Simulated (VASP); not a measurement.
NbB2, 3 atoms in the cell. The structure is hexagonal, space group P6/mmm (No. 191). The conventional cell has a = 3.086 Å, b = 3.086 Å, c = 3.306 Å, α = 90.00°, β = 90.00°, γ = 120.00°. Around Nb (site symmetry 6/mmm) lie 12 B at 2.43 Å. Around B (site symmetry -6m2) lie 3 B at 1.78 Å. 

* Program: VASP 6.6.1
* Task: relaxation of cell and atoms
* Functional: PBE
* Potentials or basis: VASP PAW PBE potentials, release 64 (Nb_sv, B)
* Cutoff: 520 eV
* k mesh: 13 × 13 × 11
* Occupations: gaussian, width 0.1 eV
* Spin: no spin polarisation
* Further INCAR settings: ALGO = Normal; EDIFF = 1e-06; IBRION = 2; EDIFFG = -0.01; NSW = 90; ISIF = 3

Potentials or basis: VASP PAW PBE potentials, release 64 (Nb_sv, B).

The run is started by

```bash
$ cat potpaw_PBE.64/Nb_sv/POTCAR potpaw_PBE.64/B/POTCAR > POTCAR
$ mpirun -np 1 vasp_std > vasp.out
```

Hardware: 1 thread of Intel(R) Xeon(R) 6975P-C (Granite Rapids), on a shared host.

Task: How long does it take, and how much memory?

Result: Run time: 41 s on 1 thread of Intel(R) Xeon(R) 6975P-C (Granite Rapids), with other jobs on the host, peak memory 0.18 GiB. Counts: scf iterations 35, k points 126, ion steps 4.
